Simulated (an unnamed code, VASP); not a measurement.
Si in VASP and in the unnamed code

File INCAR:

```
ALGO     = Normal         # electronic algorithm
EDIFF    = 1E-6           # SCF threshold, eV
ENCUT    = 520            # plane-wave cutoff, eV
GGA      = PE             # functional
ISIF     = 2              # what is computed and relaxed
ISMEAR   = 0              # smearing method
LASPH    = True           # aspherical terms in the spheres
LCHARG   = False          # write CHGCAR
LREAL    = False          # projectors in reciprocal space
LWAVE    = False          # write WAVECAR
NBANDS   = 11             # bands
NELM     = 100            # most SCF steps
PREC     = Accurate       # precision mode
SIGMA    = 0.05           # smearing width, eV
```

The input KPOINTS:

```
k-points
0
Gamma
  10 10 10
```

POSCAR

```
Si
1.0
    0.0000000000      2.9161269262      2.5209917277
    2.9161269262      0.0000000000      2.5209917277
    2.9161269262      2.9161269262      0.0000000000
Si
2
Direct
    0.5000000000      0.5000000000      0.5000000000
    0.7500000000      0.7500000000      0.7500000000
```

Input for the unnamed code:

```yaml
crystal:
  lattice:
    - [0.0, 2.9161269262, 2.5209917277]
    - [2.9161269262, 0.0, 2.5209917277]
    - [2.9161269262, 2.9161269262, 0.0]
  atoms:
    - { symbol: Si, position: [0.5, 0.5, 0.5] }
    - { symbol: Si, position: [0.75, 0.75, 0.75] }
basis:
  ecutwfc: 420
kpoints:
  mp_grid: { grid: [10, 10, 10] }
hamiltonian:
  xc: pbe
scf:
  occupations: { method: gaussian, width: 0.05 }
output:
  forces: true
  stress: true
  eigenvalues: true
```

Alike in both runs: task single point; functional PBE; k mesh 10 × 10 × 10; occupations gaussian, width 0.05 eV; no spin polarisation.

|  | VASP | unnamed code |
| --- | --- | --- |
| version | VASP 6.6.1 | unnamed code |
| potentials or method | VASP PAW PBE potentials, release 64 (Si), cutoff 520 eV | scalar-relativistic, plane waves, PAW |
| valence electrons in the cell | 8 | 8 |

|  | VASP | unnamed code | unnamed code less VASP |
| --- | --- | --- | --- |
| gap on the k mesh at the Fermi level (eV) | none | none | - |
| pressure (GPa) | -4.4 | -4.3 | +0.06 |
| traceless stress, the component that is largest in VASP (GPa) | 6.80 | 6.78 | -0.024 |

A gap of «none» marks a metal or a gap that the smearing closes. The functional is the same, so the differences come from potentials, cutoffs and numerics.

Run times:

- unnamed code: 2.1 s of wall time on 1 thread of an Arm Neoverse V1, started by `dft run input.yaml --threads 1 --pin off --max-ram 2048MiB --backend cpu --events-out ev --progress --plain --runs-dir out`.

Each time is that of a single run on a host shared with other jobs, which can slow it. A run may also have computed things that aren't shown. The unnamed code was a development build. These times show the scale of the cost.
